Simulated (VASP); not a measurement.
# LiPb (P4mm) in VASP: single point with PBEsol

Aim: the single point of LiPb with PBEsol.

All numbers are computed with VASP 6.6.1; they aren't measurements. Logs are shortened: lines on timing, memory, paths and dates and some standing lists are left out, and cuts for length are marked.

## 1. The cell of the first run

Symmetry: P4mm, No. 99, tetragonal system. Conventional cell: a = 3.522 Å, b = 3.522 Å, c = 3.522 Å, α = 90.00°, β = 90.00°, γ = 90.00°. Within 4.0 Å of Li (site symmetry 4mm) lie 8 Pb at 3.01 to 3.09 Å and 6 Li at 3.52 Å. Within 4.0 Å of Pb (site symmetry 4mm) lie 8 Li at 3.01 to 3.09 Å and 6 Pb at 3.52 Å.

## 2. Single point, PBEsol (all Pb atoms moved +0.062 Å, as atom 2 along Cartesian [1 0 0])

The input, INCAR:

```
  PREC = Accurate
  ENCUT = 520
  EDIFF = 1E-6
  ISMEAR = 0
  SIGMA = 0.15
  LREAL = False
  LASPH = True
  NELM = 60
  ALGO = Fast
  ISIF = 2
  LWAVE = False
  LCHARG = False
  GGA = PS
  NBANDS = 16
```

The input, KPOINTS:

```
Automatic mesh
0
Gamma
  14 14 14
```

The input, POSCAR:

```
LiPb
1.0
    3.5220000000      0.0000000000      0.0000000000
    0.0000000000      3.5220000000      0.0000000000
    0.0000000000      0.0000000000      3.5220000000
Li Pb
1 1
Direct
    0.5000000000      0.5000000000      0.5000000000
    0.0177455991      0.0000000000      0.0000000000
```

Potentials or basis: VASP PAW PBE potentials, release 64 (Li_sv, Pb_d).

The run is started by

```bash
$ cat potpaw_PBE.64/Li_sv/POTCAR potpaw_PBE.64/Pb_d/POTCAR > POTCAR
$ mpirun -np 1 vasp_std > vasp.out
```

OUTCAR:

```text
PREC = Accurate
   ENCUT = 520
   EDIFF = 1E-6
   ISMEAR = 0
   LREAL = False
   LASPH = True
   NELM = 60
   ISIF = 2
   GGA = PS

 ion  position               nearest neighbor table
   1  0.500  0.500  0.500-   2 3.01   2 3.01   2 3.01   2 3.01   2 3.09   2 3.09   2 3.09   2 3.09

   2  0.018  0.000  0.000-   1 3.01   1 3.01   1 3.01   1 3.01   1 3.09   1 3.09   1 3.09   1 3.09

  LATTYP: Found a simple cubic cell.
 ALAT       =     3.5220000000

  Lattice vectors:

 A1 = (   3.5220000000,   0.0000000000,   0.0000000000)
 A2 = (   0.0000000000,   3.5220000000,   0.0000000000)
 A3 = (   0.0000000000,   0.0000000000,   3.5220000000)

Analysis of symmetry for initial positions (statically):
=====================================================================
 Subroutine PRICEL returns:
 Original cell was already a primitive cell.

 Routine SETGRP: Setting up the symmetry group for a
 simple cubic supercell.

 Subroutine GETGRP returns: Found  8 space group operations
 (whereof  8 operations were pure point group operations)
 out of a pool of 48 trial point group operations.

The static configuration has the point symmetry C_4v.

Analysis of symmetry for dynamics (positions and initial velocities):
=====================================================================
 Subroutine PRICEL returns:
 Original cell was already a primitive cell.

 Routine SETGRP: Setting up the symmetry group for a
 simple cubic supercell.

 Subroutine GETGRP returns: Found  8 space group operations
 (whereof  8 operations were pure point group operations)
 out of a pool of 48 trial point group operations.

The dynamic configuration has the point symmetry C_4v.

 Subroutine INISYM returns: Found  8 space group operations
 (whereof  8 operations are pure point group operations),
 and found     1 'primitive' translations

----------------------------------------------------------------------------------------

                                     Primitive cell

  volume of cell :      43.6886

  direct lattice vectors                    reciprocal lattice vectors
     3.522000000  0.000000000  0.000000000     0.283929585  0.000000000  0.000000000
     0.000000000  3.522000000  0.000000000     0.000000000  0.283929585  0.000000000
     0.000000000  0.000000000  3.522000000     0.000000000  0.000000000  0.283929585

  length of vectors
     3.522000000  3.522000000  3.522000000     0.283929585  0.283929585  0.283929585

  position of ions in fractional coordinates (direct lattice)
     0.500000000  0.500000000  0.500000000
     0.017745599  0.000000000  0.000000000

  ion indices of the primitive-cell ions
   primitive index   ion index
                 1           1
                 2           2

----------------------------------------------------------------------------------------

 KPOINTS: Automatic mesh

Automatic generation of k-mesh.
 Grid dimensions read from file:
 generate k-points for:   14   14   14

 Generating k-lattice:

  Cartesian coordinates                     Fractional coordinates (reciprocal lattice)
     0.020280685  0.000000000  0.000000000     0.071428571  0.000000000  0.000000000
     0.000000000  0.020280685  0.000000000     0.000000000  0.071428571  0.000000000
     0.000000000  0.000000000  0.020280685     0.000000000  0.000000000  0.071428571

  Length of vectors
     0.020280685  0.020280685  0.020280685

  Shift w.r.t. Gamma in fractional coordinates (k-lattice)
     0.000000000  0.000000000  0.000000000

 Subroutine IBZKPT returns following result:
 ===========================================

 Found    288 irreducible k-points:

 Following reciprocal coordinates:
            Coordinates               Weight
  0.000000  0.000000  0.000000      1.000000
  0.071429  0.000000  0.000000      2.000000
  0.000000  0.071429  0.000000      4.000000
  0.142857  0.000000  0.000000      2.000000
  0.000000  0.142857  0.000000      4.000000
  0.214286  0.000000  0.000000      2.000000
[... 16 lines left out ...]
  0.071429  0.000000  0.214286      8.000000
  0.285714  0.071429  0.000000      8.000000
 [... further k-points ...]
   k-points           NKPTS =    288   k-points in BZ     NKDIM =    288   number of bands    NBANDS=     16
   number of dos      NEDOS =    301   number of ions     NIONS =      2
   total plane-waves  NPLWV =  21952
   dimension x,y,z NGX =    28 NGY =   28 NGZ =   28
   dimension x,y,z NGXF=    56 NGYF=   56 NGZF=   56
   ions per type =               1   1
   NGX,Y,Z   is equivalent  to a cutoff of  13.22, 13.22, 13.22 a.u.
   NGXF,Y,Z  is equivalent  to a cutoff of  26.43, 26.43, 26.43 a.u.
 SYSTEM =  unknown system
   PREC   = accura    normal or accurate (medium, high low for compatibility)
   ISTART =      0    job   : 0-new  1-cont  2-samecut
   ICHARG =      2    charge: 1-file 2-atom 10-const
   ISPIN  =      1    spin polarized calculation?
   LNONCOLLINEAR =      F non collinear calculations
   LSORBIT =      F    spin-orbit coupling
   LASPH  =      T    aspherical Exc in radial PAW
   ENCUT  =  520.0 eV  38.22 Ry    6.18 a.u.   6.55  6.55  6.55*2*pi/ulx,y,z
   NELM   =     60;   NELMIN=  2; NELMDL= -5     # of ELM steps
   EDIFF  = 0.1E-05   stopping-criterion for ELM
   LREAL  =      F    real-space projection
   EDIFFG = 0.1E-04   stopping-criterion for IOM
   NSW    =      0    number of steps for IOM
   IBRION =     -1    ionic relax: 0-MD 1-quasi-New 2-CG
   NFREE  =      0    steps in history (QN), initial steepest desc. (CG)
   ISIF   =      2    stress and relaxation
   ISYM   =      2    0-nonsym 1-usesym 2-fastsym
   POTIM  = 0.5000    time-step for ionic-motion
   TEBEG  =    0.0;   TEEND  =   0.0 temperature during run
   PSTRESS=    0.0 pullay stress
   NELECT =      17.0000    total number of electrons
   NUPDOWN=      -1.0000    fix difference up-down
   EMIN   =  10.00;   EMAX   =-10.00  energy-range for DOS
   EFERMI =   0.00;   METHOD = LEGACY
   ISMEAR =     0;   SIGMA  =   0.15  broadening in eV -4-tet -1-fermi 0-gaus
   EFERMI_NEDOS =   21; number of points for ismear=-14 and -15
   IALGO  =     68    algorithm
   IMIX   =      4    mixing-type and parameters
     AMIX     =   0.40;   BMIX     =  1.00
     AMIX_MAG =   1.60;   BMIX_MAG =  1.00
  volume/ion in A,a.u.               =      21.84       147.41
  Fermi-wavevector in a.u.,A,eV,Ry     =   1.195185  2.258572 19.435475  1.428467
  Thomas-Fermi vector in A             =   2.331157
   LORBIT       =      0    0 simple, 1 ext, 2 COOP (PROOUT), +10 PAW based schemes
   GGA     = PS    functional components
   LHFCALC =     F    Hartree Fock is set to
   AEXX    =    0.0000 exact exchange contribution
   IVDW    =     0    specifies the selected vdW correction
   LEPSILON=     F    determine dielectric tensor
   LRPA    =     F    only Hartree local field effects (RPA)
 non-spin polarized calculation
 RMM-DIIS sequential band-by-band and
 Gauss-broadening in eV      SIGMA  =   0.15
  energy-cutoff  :      520.00
  volume of cell :       43.69
 maximum number of plane-waves:      1208
 NGX is ok and might be reduce to    28
   NGX = 13   NGY = 13   NGZ = 13

 number of electron      17.0000015 magnetization

 Free energy of the ion-electron system (eV)
  ---------------------------------------------------
  ext. energy  EPLUGINS =         0.00000000
  ---------------------------------------------------
  free energy    TOTEN  =        -6.55919892 eV

  energy without entropy =       -6.55160298  energy(sigma->0) =       -6.55540095

 E-fermi :   5.5225     XC(G=0):  -9.6268

 val. band max:        5.4972818385   @ k =   0.2143   0.0000   0.2857
 cond. band min:       5.5499875338   @ k =   0.2857   0.4286   0.2857
 fundamental gap:      0.0527056953
 Fermi energy:         5.5225483146

 k-point     1 :       0.0000    0.0000    0.0000
  band No.  band energies     occupation
      1     -40.4477      2.00000
      2     -11.2921      2.00000
      3     -11.2921      2.00000
      4     -11.0345      2.00000
      5     -11.0343      2.00000
      6     -11.0343      2.00000
[... 8 lines left out ...]
     15      18.4224      0.00000
     16      18.4422      0.00000

 k-point     2 :       0.0714    0.0000    0.0000
  band No.  band energies     occupation
      1     -40.4476      2.00000
      2     -11.2914      2.00000
      3     -11.2808      2.00000
      4     -11.0384      2.00000
      5     -11.0384      2.00000
      6     -11.0342      2.00000
[... 8 lines left out ...]
     15      18.1205      0.00000
     16      18.2179      0.00000

 k-point     3 :       0.0000    0.0714    0.0000
  band No.  band energies     occupation
      1     -40.4476      2.00000
      2     -11.2914      2.00000
      3     -11.2808      2.00000
      4     -11.0387      2.00000
      5     -11.0384      2.00000
      6     -11.0340      2.00000
[... 8 lines left out ...]
     15      18.1246      0.00000
     16      18.2107      0.00000

 k-point     4 :       0.1429    0.0000    0.0000
  band No.  band energies     occupation
      1     -40.4474      2.00000
      2     -11.2892      2.00000
      3     -11.2490      2.00000
      4     -11.0497      2.00000
      5     -11.0497      2.00000
      6     -11.0332      2.00000
[... 8 lines left out ...]
     15      17.2875      0.00000
     16      17.6922      0.00000

 k-point     5 :       0.0000    0.1429    0.0000
  band No.  band energies     occupation
      1     -40.4474      2.00000
      2     -11.2892      2.00000
      3     -11.2490      2.00000
      4     -11.0500      2.00000
      5     -11.0497      2.00000
      6     -11.0329      2.00000
[... 8 lines left out ...]
     15      17.2942      0.00000
     16      17.6838      0.00000

 k-point     6 :       0.2143    0.0000    0.0000
  band No.  band energies     occupation
      1     -40.4471      2.00000
      2     -11.2861      2.00000
      3     -11.2034      2.00000
      4     -11.0661      2.00000
      5     -11.0661      2.00000
      6     -11.0318      2.00000
[... 8 lines left out ...]
     15      16.2055      0.00000
     16      17.2504      0.00000

 k-point     7 :       0.0000    0.2143    0.0000
  band No.  band energies     occupation
      1     -40.4471      2.00000
      2     -11.2861      2.00000
      3     -11.2034      2.00000
      4     -11.0664      2.00000
      5     -11.0661      2.00000
      6     -11.0315      2.00000
[... 8 lines left out ...]
     15      16.2136      0.00000
     16      17.2379      0.00000

 k-point     8 :       0.2857    0.0000    0.0000
  band No.  band energies     occupation
      1     -40.4468      2.00000
      2     -11.2827      2.00000
      3     -11.1531      2.00000
      4     -11.0842      2.00000
      5     -11.0842      2.00000
      6     -11.0302      2.00000
[... 8 lines left out ...]
     15      16.0063      0.00000
     16      16.9679      0.00000

 k-point     9 :       0.0000    0.2857    0.0000
  band No.  band energies     occupation
      1     -40.4468      2.00000
      2     -11.2827      2.00000
      3     -11.1531      2.00000
      4     -11.0845      2.00000
      5     -11.0842      2.00000
      6     -11.0299      2.00000
[... 8 lines left out ...]
     15      16.0241      0.00000
     16      16.9662      0.00000
[... 172 lines left out ...]
 k-point    19 :       0.0000    0.1429    0.0714
  band No.  band energies     occupation
      1     -40.4473      2.00000
      2     -11.2812      2.00000
      3     -11.2448      2.00000
      4     -11.0543      2.00000
      5     -11.0494      2.00000
      6     -11.0370      2.00000
[... 8 lines left out ...]
     15      17.2121      0.00000
     16      17.7104      0.00000

 k-point    20 :       0.0714    0.0000    0.1429
  band No.  band energies     occupation
      1     -40.4473      2.00000
      2     -11.2812      2.00000
      3     -11.2447      2.00000
      4     -11.0541      2.00000
      5     -11.0496      2.00000
      6     -11.0370      2.00000
[... 8 lines left out ...]
     15      17.1922      0.00000
     16      17.7124      0.00000

 k-point    21 :       0.2143    0.0714    0.0000
  band No.  band energies     occupation
      1     -40.4470      2.00000
      2     -11.2778      2.00000
      3     -11.1992      2.00000
      4     -11.0707      2.00000
      5     -11.0657      2.00000
      6     -11.0357      2.00000
[... 8 lines left out ...]
     15      16.1847      0.00000
     16      17.2276      0.00000

 k-point    22 :       0.0000    0.2143    0.0714
  band No.  band energies     occupation
      1     -40.4470      2.00000
      2     -11.2778      2.00000
      3     -11.1992      2.00000
      4     -11.0710      2.00000
      5     -11.0657      2.00000
      6     -11.0355      2.00000
[... 8 lines left out ...]
     15      16.1990      0.00000
     16      17.2176      0.00000

 k-point    23 :       0.0714    0.0000    0.2143
  band No.  band energies     occupation
      1     -40.4470      2.00000
      2     -11.2778      2.00000
      3     -11.1992      2.00000
      4     -11.0706      2.00000
      5     -11.0660      2.00000
      6     -11.0355      2.00000
[... 8 lines left out ...]
     15      16.1797      0.00000
     16      17.2146      0.00000

 k-point    24 :       0.2857    0.0714    0.0000
  band No.  band energies     occupation
      1     -40.4467      2.00000
      2     -11.2743      2.00000
      3     -11.1488      2.00000
      4     -11.0890      2.00000
      5     -11.0837      2.00000
      6     -11.0341      2.00000
[... 8 lines left out ...]
     15      16.1642      0.00000
     16      17.5674      0.00000

 [... further k-points ...]

------------------------ aborting loop because EDIFF is reached ----------------------------------------

  FORCE on cell =-STRESS in cart. coord.  units (eV):
  Direction    XX          YY          ZZ          XY          YZ          ZX
  --------------------------------------------------------------------------------------
  -------------------------------------------------------------------------------------
  Total       -0.1141792     -0.1025034     -0.1025034      0.0000000      0.0000000     -0.0000000
  in kB       -4.1872562     -3.7590722     -3.7590722      0.0000000      0.0000000     -0.0000000
  external PRESSURE =      -3.9018002 kB  Pullay stress =       0.0000000 kB

 VOLUME and BASIS-vectors are now :
 -----------------------------------------------------------------------------
  energy-cutoff  :      520.00
  volume of cell :       43.69
      direct lattice vectors                 reciprocal lattice vectors
     3.522000000  0.000000000  0.000000000     0.283929585  0.000000000  0.000000000
     0.000000000  3.522000000  0.000000000     0.000000000  0.283929585  0.000000000
     0.000000000  0.000000000  3.522000000     0.000000000  0.000000000  0.283929585

 POSITION                                       TOTAL-FORCE (eV/Angst)
 -----------------------------------------------------------------------------------
      1.76100      1.76100      1.76100         0.099512      0.000000     -0.000000
      0.06250      0.00000      0.00000        -0.099512     -0.000000      0.000000
 -----------------------------------------------------------------------------------
    total drift:                                0.000193      0.000000     -0.000000

  FREE ENERGIE OF THE ION-ELECTRON SYSTEM (eV)
  ---------------------------------------------------
  free  energy   TOTEN  =        -6.5591989152 eV

  energy  without entropy=       -6.5516029847  energy(sigma->0) =       -6.55540095
```

Run time: 2.1 min. Hardware: 1 thread of Intel Xeon Platinum 8488C (Sapphire Rapids), shared host; peak memory 0.3 GiB.

What came out:

```yaml
Free_energy: -6.5592 eV
Largest_force: 0.100 eV/Å
Band_gap_on_the_k_mesh: zero (an odd number of electrons rules out a gap without spin polarisation)
```

Forces on the atoms (eV/Å):
```
Li   0.100  0.000  0.000
Pb  -0.100  0.000  0.000
```

Caveat: the cell differs from its parent crystal (all Pb atoms moved +0.062 Å, as atom 2 along Cartesian [1 0 0]); the cutoff is under 1.25 times the usual one of these potentials, so pressure, stress and relaxed cells hold a basis-set (Pulay) error; the PAW data sets were made with another functional, which shifts forces and pressure a little; spin-orbit coupling is left out, which moves the levels of the heavy elements.

The gap in the log of VASP goes by the Fermi energy; the results here count the filled bands.